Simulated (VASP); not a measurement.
# HgS (Cinnabar): input slips in a band-gap run and what they do

Some runs for the gap of HgS (Cinnabar) get a fault in the input on purpose. Which of them show, and how? The starting structure is a measured crystal structure from the Crystallography Open Database. Cell and atoms stay as given unless a step says otherwise.

Calculated with VASP 6.6.1; Kohn-Sham DFT with plane waves and PAW; LDA.

**1. The structure**

Symmetry: P3_221, No. 154, trigonal system. The conventional cell has a = 4.145 Å, b = 4.145 Å, c = 9.496 Å, α = 90.00°, β = 90.00°, γ = 120.00°. Hg has 2 S at 2.37 Å nearest. Nearest to S lie 2 Hg at 2.37 Å. Farther neighbours and most contacts between anions are not listed.

Coordinates:

```xyz
6
Lattice="4.1450 0.0000 0.0000 -2.0725 3.5897 0.0000 0.0000 0.0000 9.4960" Properties=species:S:1:pos:R:3 pbc="T T T"
Hg    0.5807    1.0058    0.0000
Hg   -1.4918    2.5838    3.1653
Hg    2.9836    0.0000    6.3307
S     1.0593    1.8347    4.7480
S    -1.0132    1.7550    7.9133
S     2.0265    0.0000    1.5827
```

**2. Reference bands**

The input, INCAR:

```
SYSTEM = HgS
PREC = Accurate
ENCUT = 350
EDIFF = 1E-06
NELM = 100
ISMEAR = 0
SIGMA = 0.03
LREAL = .FALSE.
ALGO = Normal
GGA = CA
NBANDS = 43
LORBIT = 11
LWAVE = .FALSE.
LCHARG = .FALSE.
KPAR = 4
```

The input, POSCAR:

```
HgS
1.0
    4.1450000000      0.0000000000      0.0000000000
   -2.0725000000      3.5896752987      0.0000000000
    0.0000000000      0.0000000000      9.4960000000
Hg S
3 3
Direct
    0.2802000000      0.2802000000      0.0000000000
    0.0000000000      0.7198000000      0.3333333333
    0.7198000000      0.0000000000      0.6666666667
    0.5111000000      0.5111000000      0.5000000000
    0.0000000000      0.4889000000      0.8333333333
    0.4889000000      0.0000000000      0.1666666667
```

The input, KPOINTS:

```
Automatic mesh
0
Gamma
6 6 4
0 0 0
```

The input, KPOINTS_OPT:

```
Line mode
8
Line-mode
Reciprocal
  0.00000000   0.00000000   0.00000000 GAMMA
  0.50000000   0.00000000   0.00000000 M

  0.50000000   0.00000000   0.00000000 M
  0.33333333   0.33333333   0.00000000 K

  0.33333333   0.33333333   0.00000000 K
  0.00000000   0.00000000   0.00000000 GAMMA

  0.00000000   0.00000000   0.00000000 GAMMA
  0.00000000   0.00000000   0.50000000 A

  0.00000000   0.00000000   0.50000000 A
  0.50000000   0.00000000   0.50000000 L

  0.50000000   0.00000000   0.50000000 L
  0.33333333   0.33333333   0.50000000 H

  0.33333333   0.33333333   0.50000000 H
  0.00000000   0.00000000   0.50000000 A

  0.50000000   0.00000000   0.50000000 L
  0.50000000   0.00000000   0.00000000 M

  0.33333333   0.33333333   0.00000000 K
  0.33333333   0.33333333   0.50000000 H
```

Potentials, in the order of the species: Hg and S (LDA family, release 64).

Started as:

```console
$ mpirun -np 4 vasp_std
```

Output:

```text
[banner, memory and clock lines left out]
running    4 mpi-ranks, on    1 nodes
 distrk:  each k-point on    1 cores,    4 groups
 distr:  one band on    1 cores,    1 groups

 POSCAR found type information on POSCAR HgS
 POSCAR found :  2 types and       6 ions
 LDA part: xc-table for (Slater(with rela. corr.)+CA(PZ))
 , standard interpolation
 POSCAR, INCAR and KPOINTS ok, starting setup
 FFT: planning ... GRIDC
 FFT: planning ... GRID_SOFT
 FFT: planning ... GRID
 WAVECAR not read
 entering main loop
       N       E                     dE             d eps       ncg     rms          rms(c)
DAV:   1     0.309597118994E+03    0.30960E+03   -0.20275E+04  2064   0.847E+02
DAV:   2    -0.294011569671E+01   -0.31254E+03   -0.29769E+03  2316   0.256E+02
DAV:   3    -0.192873606386E+02   -0.16347E+02   -0.16223E+02  2445   0.589E+01
DAV:   4    -0.194344538057E+02   -0.14709E+00   -0.14699E+00  2424   0.563E+00
DAV:   5    -0.194365531665E+02   -0.20994E-02   -0.20992E-02  2441   0.669E-01    0.176E+01
DAV:   6    -0.178379669209E+02    0.15986E+01   -0.26608E+00  2743   0.152E+01    0.135E+01
DAV:   7    -0.178070686869E+02    0.30898E-01   -0.10284E+00  2360   0.406E+00    0.472E+00
DAV:   8    -0.177843745813E+02    0.22694E-01   -0.11627E-01  2343   0.250E+00    0.641E-01
DAV:   9    -0.177828405473E+02    0.15340E-02   -0.13719E-02  2392   0.100E+00    0.186E-01
DAV:  10    -0.177827699499E+02    0.70597E-04   -0.62006E-04  2376   0.142E-01    0.145E-01
DAV:  11    -0.177827301570E+02    0.39793E-04   -0.35813E-04  2360   0.124E-01    0.418E-02
DAV:  12    -0.177827270972E+02    0.30599E-05   -0.51562E-05  2355   0.343E-02    0.352E-02
DAV:  13    -0.177827263268E+02    0.77040E-06   -0.16269E-06  1840   0.466E-03
   1 F= -.17782726E+02 E0= -.17782726E+02  d E =-.398699E-19
 Start KPOINTS_OPT (optional k-point list driver)
k-point batch [1-24\72]
       N       E                     dE             ncg
DAV:   1     0.331328442326E+04   -0.19001E+05     2064
DAV:   2    -0.419483137147E+04   -0.75081E+04     2331
DAV:   3    -0.457109326804E+04   -0.37626E+03     2453
DAV:   4    -0.457429173753E+04   -0.31985E+01     2464
DAV:   5    -0.457433434222E+04   -0.42605E-01     2443
DAV:   6    -0.457433514356E+04   -0.80134E-03     2496
DAV:   7    -0.457433516122E+04   -0.17653E-04     2249
DAV:   8    -0.457433516171E+04   -0.49789E-06     1856
[...]
k-point batch [49-72\72]
       N       E                     dE             ncg
DAV:   1     0.323463491315E+04   -0.24920E+05     2064
DAV:   2    -0.424809212724E+04   -0.74827E+04     2340
DAV:   3    -0.462141557689E+04   -0.37332E+03     2426
DAV:   4    -0.462453563607E+04   -0.31201E+01     2408
DAV:   5    -0.462457661462E+04   -0.40979E-01     2423
DAV:   6    -0.462457738677E+04   -0.77215E-03     2424
DAV:   7    -0.462457740369E+04   -0.16923E-04     2255
DAV:   8    -0.462457740417E+04   -0.48181E-06     1829
```

Elapsed: 56 s, on 4 MPI ranks of Intel Xeon Platinum 8488C (Sapphire Rapids), shared host; peak memory 0.99 GiB.

Lines that name or quote the potential files are left out of all logs, and their timing lines are given in words.

From OUTCAR (step 2):

```text
ion  position               nearest neighbor table
   1  0.280  0.280  0.000-   5 2.37   6 2.37   5 3.09   6 3.09   6 3.29   5 3.29   3 3.75   2 3.75

  LATTYP: Found a hexagonal cell.
 ALAT       =     4.1450000000
 C/A-ratio  =     2.2909529554

 Subroutine GETGRP returns: Found  6 space group operations
 (whereof  2 operations were pure point group operations)

The static configuration has the point symmetry C_2 .
 The point group associated with its full space group is D_3 .

 Found     24 irreducible k-points:

   k-points           NKPTS =     24   k-points in BZ     NKDIM =     24   number of bands    NBANDS=     43

   dimension x,y,z NGX =    28 NGY =   28 NGZ =   60
   dimension x,y,z NGXF=    56 NGYF=   56 NGZF=  120

   ENCUT  =  350.0 eV  25.72 Ry    5.07 a.u.   6.32  6.32 14.49*2*pi/ulx,y,z

   NELECT =      54.0000    total number of electrons

 k-points in reciprocal lattice and weights: Automatic mesh
   0.00000000  0.00000000  0.00000000       0.007
   0.16666667  0.00000000  0.00000000       0.042
   0.33333333  0.00000000  0.00000000       0.042
   0.50000000  0.00000000  0.00000000       0.021
   0.16666667  0.16666667  0.00000000       0.042
   0.33333333  0.16666667  0.00000000       0.083
   0.33333333  0.33333333  0.00000000       0.014
   0.00000000  0.00000000  0.25000000       0.014
   0.16666667  0.00000000  0.25000000       0.042
[...]
0.33333333  0.16666667  0.50000000       0.083
   0.33333333  0.33333333  0.50000000       0.014

 average (electrostatic) potential at core
       1 -40.9333       2 -40.9333       3 -40.9333       4 -89.3181       5 -89.3181
       6 -89.3181

 E-fermi :   2.3542

 k-point     1 :       0.0000    0.0000    0.0000
  band No.  band energies     occupation
    ...
     23       0.7375      2.00000
     24       0.7375      2.00000
     25       1.8359      2.00000
     26       2.1434      2.00000
     27       2.1434      2.00000
     28       3.4823      0.00000
     29       5.3500      0.00000
     30       5.3500      0.00000
     31       6.9537      0.00000
     32       6.9537      0.00000
    ...

 k-point     2 :       0.1667    0.0000    0.0000
  band No.  band energies     occupation
    ...
     23       0.6684      2.00000
     24       1.0363      2.00000
     25       1.3694      2.00000
     26       1.7742      2.00000
     27       2.0268      2.00000
     28       3.9753      0.00000
     29       5.5850      0.00000
     30       5.8907      0.00000
     31       6.2760      0.00000
     32       6.8254      0.00000
    ...

 k-point     3 :       0.3333    0.0000    0.0000
  band No.  band energies     occupation
    ...
     23      -0.1806      2.00000
     24       0.3618      2.00000
     25       0.8978      2.00000
     26       1.5074      2.00000
     27       1.7236      2.00000
     28       4.3602      0.00000
     29       5.0813      0.00000
     30       5.4922      0.00000
     31       5.7015      0.00000
     32       7.4816      0.00000
    ...

  Total       -1.2174656     -1.2174656     -1.2800273      0.0000000     -0.0000000      0.0000000
  in kB      -13.8053329    -13.8053329    -14.5147444      0.0000000     -0.0000000      0.0000000
  external PRESSURE =     -14.0418034 kB  Pullay stress =       0.0000000 kB

  energy-cutoff  :      350.00
  volume of cell :      141.29
      direct lattice vectors                 reciprocal lattice vectors
     4.145000000  0.000000000  0.000000000     0.241254524  0.139288364  0.000000000
    -2.072500000  3.589675299  0.000000000     0.000000000  0.278576728  0.000000000
     0.000000000  0.000000000  9.496000000     0.000000000  0.000000000  0.105307498

 POSITION                                       TOTAL-FORCE (eV/Angst)
 -----------------------------------------------------------------------------------
      0.58071      1.00583      0.00000         0.002203      0.003815     -0.000000
     -1.49179      2.58385      3.16533         0.002203     -0.003815     -0.000000
      2.98357      0.00000      6.33067        -0.004405     -0.000000      0.000000
      1.05925      1.83468      4.74800        -0.089827     -0.155585     -0.000000
     -1.01325      1.75499      7.91333        -0.089827      0.155585     -0.000000
      2.02649      0.00000      1.58267         0.179654     -0.000000      0.000000
 -----------------------------------------------------------------------------------
    total drift:                                0.000001      0.000000      0.000000

  FREE ENERGIE OF THE ION-ELECTRON SYSTEM (eV)
  ---------------------------------------------------
  free  energy   TOTEN  =       -17.7827263268 eV

  energy  without entropy=      -17.7827263268  energy(sigma->0) =      -17.78272633

 total charge
# of ion       s       p       d       tot
------------------------------------------
    1        0.791   0.370   9.344  10.506
    2        0.791   0.370   9.344  10.506
    3        0.791   0.370   9.344  10.506
    4        1.353   2.298   0.000   3.652
    5        1.353   2.298   0.000   3.652
    6        1.353   2.298   0.000   3.652
--------------------------------------------------
tot          6.434   8.005  28.033  42.472

[... 3 further parts left out ...]
```

Spin-orbit coupling is off here; with elements this heavy it can split and shift levels by tenths of an eV.

The reference gap is 1.308 eV.

**3. Bands with a cutoff far too low**

A slip made on purpose: a cutoff far too low. Against step 2 the input has ENCUT = 120 (also changed: NELM).

INCAR: that of step 2 with these lines changed.

```diff
@@ -2,5 +2,5 @@
 PREC = Accurate
-ENCUT = 350
+ENCUT = 120
 EDIFF = 1E-06
-NELM = 100
+NELM = 60
 ISMEAR = 0
```

POSCAR is that of step 2.

KPOINTS is that of step 2.

KPOINTS_OPT is that of step 2.

Started as:

```console
$ mpirun -np 4 vasp_std
```

Output:

```text
[... set-up lines as in an earlier step ...]
 entering main loop
       N       E                     dE             d eps       ncg     rms          rms(c)
DAV:   1     0.108055241159E+03    0.10806E+03   -0.10606E+04  2368   0.347E+02
DAV:   2    -0.358043386692E+01   -0.11164E+03   -0.10762E+03  2426   0.115E+02
DAV:   3    -0.675732773049E+01   -0.31769E+01   -0.31581E+01  2397   0.184E+01
DAV:   4    -0.676985016637E+01   -0.12522E-01   -0.12520E-01  2408   0.126E+00
[...]
DAV:  11     0.144118588901E+02   -0.58887E-04   -0.71143E-04  2421   0.800E-02    0.123E-01
DAV:  12     0.144118604425E+02    0.15525E-05   -0.12806E-05  2322   0.172E-02    0.431E-02
DAV:  13     0.144118610796E+02    0.63702E-06   -0.18861E-06  1861   0.562E-03
   1 F= 0.14411861E+02 E0= 0.14411861E+02  d E =-.153947E-15
 Start KPOINTS_OPT (optional k-point list driver)
k-point batch [1-24\72]
       N       E                     dE             ncg
DAV:   1    -0.277138544007E+04   -0.15762E+05     2539
DAV:   2    -0.549567176304E+04   -0.27243E+04     2385
DAV:   3    -0.556548304856E+04   -0.69811E+02     2408
DAV:   4    -0.556574895848E+04   -0.26591E+00     2466
DAV:   5    -0.556575031491E+04   -0.13564E-02     2388
DAV:   6    -0.556575032609E+04   -0.11174E-04     2250
DAV:   7    -0.556575032625E+04   -0.16100E-06     1821
[...]
k-point batch [49-72\72]
       N       E                     dE             ncg
DAV:   1    -0.277890963868E+04   -0.19493E+05     2544
DAV:   2    -0.548212543773E+04   -0.27032E+04     2430
DAV:   4    -0.555024778426E+04   -0.24714E+00     2400
DAV:   5    -0.555024890451E+04   -0.11203E-02     2402
DAV:   6    -0.555024891207E+04   -0.75530E-05     2181
DAV:   7    -0.555024891217E+04   -0.10642E-06     1783
```

Wall time 11 s (4 MPI ranks); peak memory 0.55 GiB.

OUTCAR, selected parts (step 3):

```text
  Total     -300.0489284   -300.0489284   -299.2814740      0.0000000      0.0000000      0.0000000
  in kB    -3402.3755987  -3402.3755988  -3393.6731239      0.0000000      0.0000000      0.0000000
  external PRESSURE =   -3399.4747738 kB  Pullay stress =       0.0000000 kB

 POSITION                                       TOTAL-FORCE (eV/Angst)
 -----------------------------------------------------------------------------------
      0.58071      1.00583      0.00000        -0.146987     -0.254589     -0.000000
     -1.49179      2.58385      3.16533        -0.146987      0.254589      0.000000
      2.98357      0.00000      6.33067         0.293974      0.000000     -0.000000
      1.05925      1.83468      4.74800        -0.366361     -0.634557      0.000000
     -1.01325      1.75499      7.91333        -0.366361      0.634557     -0.000000
      2.02649      0.00000      1.58267         0.732723     -0.000000      0.000000
 -----------------------------------------------------------------------------------
    total drift:                               -0.000007     -0.000011     -0.000001

  FREE ENERGIE OF THE ION-ELECTRON SYSTEM (eV)
  ---------------------------------------------------
  free  energy   TOTEN  =        14.4118610796 eV

  energy  without entropy=       14.4118610796  energy(sigma->0) =       14.41186108

[... 1 part as in an earlier step ...]

[... 2 further parts left out ...]
[key lines of the parts left out:]
E-fermi :   2.3950
```

The log as kept lacks single lines of electronic cycles.

With a cutoff far too low the gap is 1.181 eV, -0.127 eV from the reference.

**4. Bands with no empty bands**

A slip made on purpose: no empty bands. Against step 2 the input has NBANDS = 27 and no band path (also changed: NELM).

INCAR: that of step 3 with these lines changed.

```diff
@@ -2,3 +2,3 @@
 PREC = Accurate
-ENCUT = 120
+ENCUT = 350
 EDIFF = 1E-06
@@ -10,3 +10,3 @@
 GGA = CA
-NBANDS = 43
+NBANDS = 27
 LORBIT = 11
```

POSCAR is that of step 3.

KPOINTS is that of step 3.

Started as:

```console
$ mpirun -np 4 vasp_std
```

Output:

```text
[... set-up lines as in an earlier step ...]
 entering main loop
       N       E                     dE             d eps       ncg     rms          rms(c)
DAV:   1     0.343840652106E+03    0.34384E+03   -0.21201E+04  1296   0.135E+03
DAV:   2     0.853067525517E+01   -0.33531E+03   -0.33531E+03  1488   0.366E+02
DAV:   3    -0.181787077213E+02   -0.26709E+02   -0.26709E+02  1466   0.911E+01
DAV:   4    -0.193607956293E+02   -0.11821E+01   -0.11821E+01  1466   0.163E+01
[...]
DAV:  11    -0.177827533097E+02    0.22854E-05   -0.84532E-04  1736   0.231E-01    0.510E-02
DAV:  12    -0.177827233021E+02    0.30008E-04   -0.17303E-04  1736   0.106E-01    0.217E-02
DAV:  13    -0.177827238922E+02   -0.59009E-06   -0.59797E-06  1168   0.133E-02
 -----------------------------------------------------------------------------
|                                                                             |
|           W    W    AA    RRRRR   N    N  II  N    N   GGGG   !!!           |
|           W    W   A  A   R    R  NN   N  II  NN   N  G    G  !!!           |
|           W    W  A    A  R    R  N N  N  II  N N  N  G       !!!           |
|           W WW W  AAAAAA  RRRRR   N  N N  II  N  N N  G  GGG   !            |
|           WW  WW  A    A  R   R   N   NN  II  N   NN  G    G                |
|           W    W  A    A  R    R  N    N  II  N    N   GGGG   !!!           |
|                                                                             |
|     Your highest band is occupied at some k-points! Unless you are          |
|     performing a calculation for an insulator or semiconductor, without     |
|     unoccupied bands, you have included TOO FEW BANDS!! Please increase     |
|     the parameter NBANDS in file INCAR to ensure that the highest band      |
|     is unoccupied at all k-points. It is always recommended to include      |
|     a few unoccupied bands to accelerate the convergence of                 |
|     molecular-dynamics runs (even for insulators or semiconductors),        |
|     since the presence of unoccupied bands improves wavefunction            |
|     prediction and helps to suppress 'band-crossings'.                      |
|                                                                             |
 -----------------------------------------------------------------------------

   1 F= -.17782724E+02 E0= -.17782724E+02  d E =-.906351E-12
```

Wall time 15 s (4 MPI ranks); peak memory 0.75 GiB; 56 s of CPU time.

From OUTCAR (step 4):

```text
  Total       -1.1932374     -1.1932374     -1.2588716      0.0000000      0.0000000      0.0000000
  in kB      -13.5305993    -13.5305993    -14.2748520      0.0000000      0.0000000      0.0000000
  external PRESSURE =     -13.7786835 kB  Pullay stress =       0.0000000 kB

 POSITION                                       TOTAL-FORCE (eV/Angst)
 -----------------------------------------------------------------------------------
      0.58071      1.00583      0.00000         0.002246      0.003891      0.000000
     -1.49179      2.58385      3.16533         0.002246     -0.003891     -0.000000
      2.98357      0.00000      6.33067        -0.004493     -0.000000      0.000000
      1.05925      1.83468      4.74800        -0.090065     -0.155997      0.000000
     -1.01325      1.75499      7.91333        -0.090065      0.155997      0.000000
      2.02649      0.00000      1.58267         0.180130      0.000000     -0.000000
 -----------------------------------------------------------------------------------
    total drift:                                0.000000      0.000000      0.000000

  FREE ENERGIE OF THE ION-ELECTRON SYSTEM (eV)
  ---------------------------------------------------
  free  energy   TOTEN  =       -17.7827238922 eV

  energy  without entropy=      -17.7827238922  energy(sigma->0) =      -17.78272389

[... 1 part as in an earlier step ...]

[... 2 further parts left out ...]
[key lines of the parts left out:]
E-fermi :   2.3058
```

The run converges, yet it holds no empty band, so no gap can be read from it.

(Part 1 of 2 ends here.)

[Lines on the potential files, build, host, timing and source positions are cut from VASP's logs without a mark.]

[Logs are printed without paths, hosts, clocks, repeated set-up lines and the standing remarks that a program may print on its own settings, such as how far it seeks lower states.]

[Hosts, paths, dates, database ids (printed as entryN), source tags and the programs' standing remarks are cut or masked in the printed files.]
